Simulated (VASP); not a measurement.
Te (trig): the bulk modulus from VASP (plane waves, PAW) at several levels of theory. Static lattice, third-order Birch-Murnaghan fit over five volumes. The measured value holds thermal and zero-point effects that the static calculation lacks. Under RPBE the tellurium chains drift apart (a = 6.55 Å, against 4.28 Å under LDA), so its value is that of barely bound chains, not of the dense crystal.

| level | bulk modulus (GPa) | error against measurement |
|---|---|---|
| LDA | 37.8 | +98.7 % |
| PBEsol | 33.0 | +73.8 % |
| RPBE | 0.5 | -97.4 % |
| PBE-D3(BJ) | 32.2 | +69.6 % |

Measured: 19.0 GPa (as given by Seho Yi et al., Inorganic Chemistry (2018), arXiv:1712.00894).

The cell of the LDA run:

```xyz
3
Lattice="2.1377 -3.7027 0.0000 2.1377 3.7027 0.0000 0.0000 0.0000 5.9366" Properties=species:S:1:pos:R:3 pbc="T T T"
Te     0.6140     1.0634     3.9577
Te     3.0475     0.0000     0.0000
Te     0.6140    -1.0634     1.9789
```

Only levels that ran to the end are used. Left out are those held back, those with too coarse a band path, GW runs whose mesh misses a band edge, hybrids' fits of cells that aren't cubic and levels without matching references; a question may draw on a part of the rest.

The compound is Te in the trig structure.
